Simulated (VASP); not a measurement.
# Si (P6_3/mmc) in VASP: further runs

Aim: see how the results for Si move with the level of theory and the settings. Levels: RPBE, BLYP+D3(BJ), BLYP+D4, BLYP. Tasks: single point.

Everything below comes from runs of VASP 6.6.1. Logs are shortened: lines on timing, memory, paths and dates and some standing lists are left out, and cuts for length are marked.

## 1. The cell of the first run

The structure is hexagonal, space group P6_3/mmc (No. 194). Conventional cell: a = 3.876 Å, b = 3.876 Å, c = 6.397 Å, α = 90.00°, β = 90.00°, γ = 120.00°. Si (site symmetry 3m) has 4 Si at 2.38 to 2.40 Å within 3.1 Å.

## 2. Single point, RPBE

INCAR

```
PREC = Accurate
ENCUT = 520
EDIFF = 1E-7
ISMEAR = -1
SIGMA = 0.05
LREAL = False
LASPH = True
NELM = 100
ALGO = Normal
ISIF = 2
LWAVE = False
LCHARG = True
GGA = RP
LELF = True
LVHAR = True
NBANDS = 16
```

KPOINTS

```
Automatic mesh
0
Gamma
  8 8 4
```

POSCAR

```
Si
1.0
    3.8759681759      0.0000000000      0.0000000000
   -1.9379840880      3.3566869046      0.0000000000
    0.0000000000      0.0000000000      6.3965442297
Si
4
Direct
    0.6666666667      0.3333333333      0.9372150916
    0.3333333333      0.6666666667      0.4372150916
    0.6666666667      0.3333333333      0.5627849084
    0.3333333333      0.6666666667      0.0627849084
```

Potentials or basis: VASP PAW PBE potentials, release 64 (Si).

Started as:

```sh
> cat potpaw_PBE.64/Si/POTCAR > POTCAR
> mpirun -np 1 vasp_std > vasp.out
```

OUTCAR:

```text
PREC = Accurate
   ENCUT = 520
   EDIFF = 1E-7
   ISMEAR = -1
   LREAL = False
   LASPH = True
   NELM = 100
   ISIF = 2
   GGA = RP

 ion  position               nearest neighbor table
   1  0.667  0.333  0.937-   4 2.38   4 2.38   4 2.38   3 2.40
   2  0.333  0.667  0.437-   3 2.38   3 2.38   3 2.38   4 2.40
   3  0.667  0.333  0.563-   2 2.38   2 2.38   2 2.38   1 2.40
   4  0.333  0.667  0.063-   1 2.38   1 2.38   1 2.38   2 2.40

  LATTYP: Found a hexagonal cell.
 ALAT       =     3.8759681759
 C/A-ratio  =     1.6503087588

  Lattice vectors:

 A1 = (   3.8759681759,   0.0000000000,   0.0000000000)
 A2 = (  -1.9379840880,   3.3566869046,   0.0000000000)
 A3 = (   0.0000000000,   0.0000000000,   6.3965442297)

Analysis of symmetry for initial positions (statically):
=====================================================================
 Subroutine PRICEL returns:
 Original cell was already a primitive cell.

 Routine SETGRP: Setting up the symmetry group for a
 hexagonal supercell.

 Subroutine GETGRP returns: Found 24 space group operations
 (whereof 12 operations were pure point group operations)
 out of a pool of 24 trial point group operations.

The static configuration has the point symmetry D_3d.
 The point group associated with its full space group is D_6h.

Analysis of symmetry for dynamics (positions and initial velocities):
=====================================================================
 Subroutine PRICEL returns:
 Original cell was already a primitive cell.

 Routine SETGRP: Setting up the symmetry group for a
 hexagonal supercell.

 Subroutine GETGRP returns: Found 24 space group operations
 (whereof 12 operations were pure point group operations)
 out of a pool of 24 trial point group operations.

The dynamic configuration has the point symmetry D_3d.
 The point group associated with its full space group is D_6h.

 Subroutine INISYM returns: Found 24 space group operations
 (whereof 12 operations are pure point group operations),
 and found     1 'primitive' translations

----------------------------------------------------------------------------------------

                                     Primitive cell

  volume of cell :      83.2217

  direct lattice vectors                    reciprocal lattice vectors
[... 90 lines left out ...]
   NELM   =    100;   NELMIN=  2; NELMDL= -5     # of ELM steps
   EDIFF  = 0.1E-06   stopping-criterion for ELM
   LREAL  =      F    real-space projection
   EDIFFG = 0.1E-05   stopping-criterion for IOM
   NSW    =      0    number of steps for IOM
   IBRION =     -1    ionic relax: 0-MD 1-quasi-New 2-CG
   NFREE  =      0    steps in history (QN), initial steepest desc. (CG)
   ISIF   =      2    stress and relaxation
   ISYM   =      2    0-nonsym 1-usesym 2-fastsym
   POTIM  = 0.5000    time-step for ionic-motion
   TEBEG  =    0.0;   TEEND  =   0.0 temperature during run
   PSTRESS=    0.0 pullay stress
   NELECT =      16.0000    total number of electrons
   NUPDOWN=      -1.0000    fix difference up-down
   EMIN   =  10.00;   EMAX   =-10.00  energy-range for DOS
   EFERMI =   0.00;   METHOD = LEGACY
   ISMEAR =    -1;   SIGMA  =   0.05  broadening in eV -4-tet -1-fermi 0-gaus
   EFERMI_NEDOS =   21; number of points for ismear=-14 and -15
   IALGO  =     38    algorithm
   IMIX   =      4    mixing-type and parameters
     AMIX     =   0.40;   BMIX     =  1.00
     AMIX_MAG =   1.60;   BMIX_MAG =  1.00
  volume/ion in A,a.u.               =      20.81       140.40
  Fermi-wavevector in a.u.,A,eV,Ry     =   0.944864  1.785534 12.146848  0.892768
  Thomas-Fermi vector in A             =   2.072710
   LORBIT       =      0    0 simple, 1 ext, 2 COOP (PROOUT), +10 PAW based schemes
   GGA     = RP    functional components
   LHFCALC =     F    Hartree Fock is set to
   AEXX    =    0.0000 exact exchange contribution
   IVDW    =     0    specifies the selected vdW correction
   LEPSILON=     F    determine dielectric tensor
   LRPA    =     F    only Hartree local field effects (RPA)
 non-spin polarized calculation
  energy-cutoff  :      520.00
  volume of cell :       83.22
 maximum number of plane-waves:      2256
 NGX is ok and might be reduce to    30
   NGX = 15   NGY = 15   NGZ = 23

 number of electron      16.0000002 magnetization

 Free energy of the ion-electron system (eV)
  ---------------------------------------------------
  ext. energy  EPLUGINS =         0.00000000
  ---------------------------------------------------
  free energy    TOTEN  =       -20.60271892 eV

  energy without entropy =      -20.60266042  energy(sigma->0) =      -20.60268967

 E-fermi :   6.0082     XC(G=0):  -9.1554

 val. band max:        5.7477036982   @ k =   0.0000   0.0000   0.0000
 cond. band min:       6.2965319342   @ k =   0.5000  -0.0000   0.0000
 fundamental gap:      0.5488282360
 Fermi energy:         6.0081780499

 k-point     1 :       0.0000    0.0000    0.0000
  band No.  band energies     occupation
      1      -6.1726      2.00000
      2      -3.9689      2.00000
      3      -1.2512      2.00000
      4       4.2774      2.00000
      5       4.2774      2.00000
      6       5.4397      1.99998
[... 433 lines left out ...]
      3      -0.5041      2.00000
      4      -0.5041      2.00000
      5       3.1875      2.00000
      6       3.1875      2.00000
[... 8 lines left out ...]
     15      13.4735      0.00000
     16      13.4735      0.00000

 [... further k-points ...]

------------------------ aborting loop because EDIFF is reached ----------------------------------------

  FORCE on cell =-STRESS in cart. coord.  units (eV):
  Direction    XX          YY          ZZ          XY          YZ          ZX
  --------------------------------------------------------------------------------------
  -------------------------------------------------------------------------------------
  Total       -0.1230472     -0.1230472     -0.0993331      0.0000000     -0.0000000      0.0000000
  in kB       -2.3688961     -2.3688961     -1.9123523      0.0000000     -0.0000000      0.0000000
  external PRESSURE =      -2.2167148 kB  Pullay stress =       0.0000000 kB

 VOLUME and BASIS-vectors are now :
 -----------------------------------------------------------------------------
  energy-cutoff  :      520.00
  volume of cell :       83.22
      direct lattice vectors                 reciprocal lattice vectors
     3.875968176  0.000000000  0.000000000     0.258000054  0.148956401  0.000000000
    -1.937984088  3.356686905  0.000000000     0.000000000  0.297912802  0.000000000
     0.000000000  0.000000000  6.396544230     0.000000000  0.000000000  0.156334415

 POSITION                                       TOTAL-FORCE (eV/Angst)
 -----------------------------------------------------------------------------------
      1.93798      1.11890      5.99494        -0.000000     -0.000000     -0.002089
     -0.00000      2.23779      2.79667         0.000000      0.000000     -0.002089
      1.93798      1.11890      3.59988        -0.000000      0.000000      0.002089
     -0.00000      2.23779      0.40161        -0.000000      0.000000      0.002089
 -----------------------------------------------------------------------------------
    total drift:                               -0.000000      0.000000     -0.000000

  FREE ENERGIE OF THE ION-ELECTRON SYSTEM (eV)
  ---------------------------------------------------
  free  energy   TOTEN  =       -20.6027189153 eV

  energy  without entropy=      -20.6026604161  energy(sigma->0) =      -20.60268967
```

It took 26 s on 1 thread of Intel Xeon 6975P-C (Granite Rapids), shared host; peak memory 0.19 GiB.

What came out:

```yaml
Free_energy: -20.6027 eV
Pressure: -0.2 GPa
Band_gap_on_the_k_mesh: 0.55 eV, indirect (least direct gap 1.00 eV)
```

Forces in eV/Å, atoms in the order of the input:
```
Si   0.000  0.000 -0.002
Si   0.000  0.000 -0.002
Si   0.000  0.000  0.002
Si   0.000  0.000  0.002
```

Levels at points of the mesh, in eV from the valence-band top:
```tsv
k point	band 6	band 7	band 8	band 9	band 10	band 11
(0.00, 0.00, 0.00)	-0.31	0.00	0.00	1.00	2.03	2.03
(0.50, 0.00, 0.00)	-2.95	-2.83	-1.39	0.55	2.35	3.11
(0.00, 0.00, 0.50)	-0.90	-0.90	-0.90	1.77	1.77	2.99
(0.50, 0.00, 0.50)	-2.36	-2.33	-2.33	1.01	1.01	1.77
```

Caveat: the PAW data sets were made with another functional, which shifts forces and pressure a little.

## 3. Single point, BLYP+D3(BJ)

This run uses another cell than the first one, of 19.84 Å³/atom, 0.954 times its volume.

INCAR

```
PREC     = Accurate       # precision mode
ENCUT    = 520            # plane-wave cutoff, eV
EDIFF    = 1E-7           # SCF threshold, eV
ISMEAR   = -1             # smearing method
SIGMA    = 0.05           # smearing width, eV
LREAL    = F              # projectors in reciprocal space
LASPH    = T              # aspherical terms in the spheres
NELM     = 80             # most SCF steps
ALGO     = Normal         # electronic algorithm
ISIF     = 2              # what is computed and relaxed
LWAVE    = F              # write WAVECAR
LCHARG   = T              # write CHGCAR
GGA      = B5             # functional
ALDAX    = 1.0          
AGGAX    = 1.0          
AGGAC    = 1.0          
ALDAC    = 0.0          
IVDW     = 12             # dispersion correction
VDW_S6   = 1.0          
VDW_S8   = 2.6996       
VDW_A1   = 0.4298       
VDW_A2   = 4.2359       
LELF     = T              # ELF
LVHAR    = T            
NBANDS   = 16             # bands
```

KPOINTS is that of step 2.

POSCAR

```
Si
1.0
    3.8106816460      0.0000000000      0.0000000000
   -1.9053408230      3.3001471111      0.0000000000
    0.0000000000      0.0000000000      6.3106299462
Si
4
Direct
    0.6666666667      0.3333333333      0.9368436997
    0.3333333333      0.6666666667      0.4368436997
    0.6666666667      0.3333333333      0.5631563003
    0.3333333333      0.6666666667      0.0631563003
```

Potentials or basis: VASP PAW PBE potentials, release 64 (Si).

Started as:

```sh
> cat potpaw_PBE.64/Si/POTCAR > POTCAR
> mpirun -np 1 vasp_std > vasp.out
```

Wall time 17 s (1 thread of Intel Xeon 6975P-C (Granite Rapids), shared host); peak memory 0.19 GiB.

Results (log left out):

```
Free energy                : -21.6349 eV
Pressure                   : 0.2 GPa
Largest force              : 0.008 eV/Å
Band gap on the k mesh     : 0.64 eV, indirect (least direct gap 1.23 eV)
Dispersion energy per atom : -0.703 eV
```

Forces on the atoms (eV/Å):
```
Si   0.000  0.000 -0.008
Si   0.000  0.000 -0.008
Si   0.000  0.000  0.008
Si   0.000  0.000  0.008
```

Levels at points of the mesh, in eV from the valence-band top:
| k point | band 6 | band 7 | band 8 | band 9 | band 10 | band 11 |
| --- | --- | --- | --- | --- | --- | --- |
| (0.00, 0.00, 0.00) | -0.36 | 0.00 | 0.00 | 1.23 | 2.16 | 2.16 |
| (0.50, 0.00, 0.00) | -3.00 | -2.90 | -1.42 | 0.64 | 2.52 | 3.15 |
| (0.00, 0.00, 0.50) | -0.90 | -0.90 | -0.90 | 2.00 | 2.00 | 3.15 |
| (0.50, 0.00, 0.50) | -2.43 | -2.38 | -2.38 | 1.09 | 1.09 | 1.89 |

Caveat: the PAW data sets were made with another functional, which shifts forces and pressure a little. BLYP gaps usually lie below the measured ones, often by a third to a half.

## 4. Single point, BLYP+D4

This run uses another cell than the first one, of 19.94 Å³/atom, 0.958 times its volume.

INCAR

```
SYSTEM = Si
PREC = Accurate
ENCUT = 520
EDIFF = 1E-7
ISMEAR = -1
SIGMA = 0.05
LREAL = .FALSE.
LASPH = .TRUE.
NELM = 100
ALGO = Normal
ISIF = 2
LWAVE = .FALSE.
LCHARG = .FALSE.
GGA = B5
ALDAX = 1.0
AGGAX = 1.0
AGGAC = 1.0
ALDAC = 0.0
IVDW = 13
VDW_S6 = 1.0
VDW_S8 = 2.34076671
VDW_A1 = 0.44488865
VDW_A2 = 4.0933009
NBANDS = 16
```

KPOINTS

```
Automatic mesh
0
G
  8 8 4
  0 0 0
```

POSCAR

```
Si
1.0
    3.8175705119      0.0000000000      0.0000000000
   -1.9087852560      3.3061130440      0.0000000000
    0.0000000000      0.0000000000      6.3198812740
Si
4
Direct
    0.6666666667      0.3333333333      0.9368425143
    0.3333333333      0.6666666667      0.4368425143
    0.6666666667      0.3333333333      0.5631574857
    0.3333333333      0.6666666667      0.0631574857
```

Potentials or basis: VASP PAW PBE potentials, release 64 (Si).

Started as:

```sh
> cat potpaw_PBE.64/Si/POTCAR > POTCAR
> mpirun -np 1 vasp_std > vasp.out
```

OUTCAR:

```text
SYSTEM = Si
   PREC = Accurate
   ENCUT = 520
   EDIFF = 1E-7
   ISMEAR = -1
   LREAL = .FALSE.
   LASPH = .TRUE.
   NELM = 100
   ISIF = 2
   GGA = B5
   IVDW = 13

 ion  position               nearest neighbor table
   1  0.667  0.333  0.937-   4 2.34   4 2.34   4 2.34   3 2.36
   2  0.333  0.667  0.437-   3 2.34   3 2.34   3 2.34   4 2.36
   3  0.667  0.333  0.563-   2 2.34   2 2.34   2 2.34   1 2.36
   4  0.333  0.667  0.063-   1 2.34   1 2.34   1 2.34   2 2.36

  LATTYP: Found a hexagonal cell.
 ALAT       =     3.8175705119
 C/A-ratio  =     1.6554720481

  Lattice vectors:

 A1 = (   3.8175705119,   0.0000000000,   0.0000000000)
 A2 = (  -1.9087852560,   3.3061130440,   0.0000000000)
 A3 = (   0.0000000000,   0.0000000000,   6.3198812740)

Analysis of symmetry for initial positions (statically):
=====================================================================
 Subroutine PRICEL returns:
 Original cell was already a primitive cell.

 Routine SETGRP: Setting up the symmetry group for a
 hexagonal supercell.

 Subroutine GETGRP returns: Found 24 space group operations
 (whereof 12 operations were pure point group operations)
[... 174 lines left out ...]
 Fermi energy:         6.8211035201

 k-point     1 :       0.0000    0.0000    0.0000
  band No.  band energies     occupation
      1      -5.6498      2.00000
      2      -3.3923      2.00000
      3      -0.6340      2.00000
      4       5.0324      2.00000
      5       5.0324      2.00000
      6       6.1533      2.00000
[... 433 lines left out ...]
      3       0.1667      2.00000
      4       0.1667      2.00000
      5       3.8890      2.00000
      6       3.8890      2.00000
[... 8 lines left out ...]
     15      14.4964      0.00000
     16      14.4964      0.00000

 [... further k-points ...]

------------------------ aborting loop because EDIFF is reached ----------------------------------------

  DFT-D4 for vdW energy calculation

  Edisp (eV):   -2.54195

  FORCE on cell =-STRESS in cart. coord.  units (eV):
  Direction    XX          YY          ZZ          XY          YZ          ZX
  --------------------------------------------------------------------------------------
  -------------------------------------------------------------------------------------
  Total       0.07989     0.07989     0.07403    -0.00000    -0.00000     0.00000
  in kB       1.60474     1.60474     1.48698    -0.00000    -0.00000     0.00000
  external pressure =        1.57 kB  Pullay stress =        0.00 kB

 VOLUME and BASIS-vectors are now :
 -----------------------------------------------------------------------------
  energy-cutoff  :      520.00
  volume of cell :       79.77
      direct lattice vectors                 reciprocal lattice vectors
     3.817570512  0.000000000  0.000000000     0.261946701  0.151234998  0.000000000
    -1.908785256  3.306113044  0.000000000     0.000000000  0.302469996  0.000000000
     0.000000000  0.000000000  6.319881274     0.000000000  0.000000000  0.158230821

 POSITION                                       TOTAL-FORCE (eV/Angst)
 -----------------------------------------------------------------------------------
      1.90879      1.10204      5.92073         0.000000     -0.000000     -0.001853
     -0.00000      2.20408      2.76079         0.000000      0.000000     -0.001853
      1.90879      1.10204      3.55909         0.000000     -0.000000      0.001853
     -0.00000      2.20408      0.39915        -0.000000      0.000000      0.001853
 -----------------------------------------------------------------------------------
    total drift:                               -0.000000      0.000000     -0.000000

  FREE ENERGIE OF THE ION-ELECTRON SYSTEM (eV)
  ---------------------------------------------------
  free  energy   TOTEN  =       -21.3788933151 eV

  energy  without entropy=      -21.3788677280  energy(sigma->0) =      -21.37888052
```

It took 17 s on 1 thread of Intel Xeon 6975P-C (Granite Rapids), shared host; peak memory 0.18 GiB.

Results:

- Free energy: -21.3789 eV
- Pressure: 0.2 GPa
- Band gap on the k mesh: 0.65 eV, indirect (least direct gap 1.21 eV)
- Dispersion energy per atom: -0.635 eV

Levels at points of the mesh, in eV from the valence-band top:
| k point | band 6 | band 7 | band 8 | band 9 | band 10 | band 11 |
| --- | --- | --- | --- | --- | --- | --- |
| (0.00, 0.00, 0.00) | -0.36 | 0.00 | 0.00 | 1.21 | 2.16 | 2.16 |
| (0.50, 0.00, 0.00) | -2.99 | -2.88 | -1.41 | 0.65 | 2.51 | 3.16 |
| (0.00, 0.00, 0.50) | -0.90 | -0.90 | -0.90 | 1.98 | 1.98 | 3.15 |
| (0.50, 0.00, 0.50) | -2.42 | -2.36 | -2.36 | 1.09 | 1.09 | 1.90 |

Caveat: the PAW data sets were made with another functional, which shifts forces and pressure a little. A k mesh can miss the band edges.

[end of part 1 of 2]
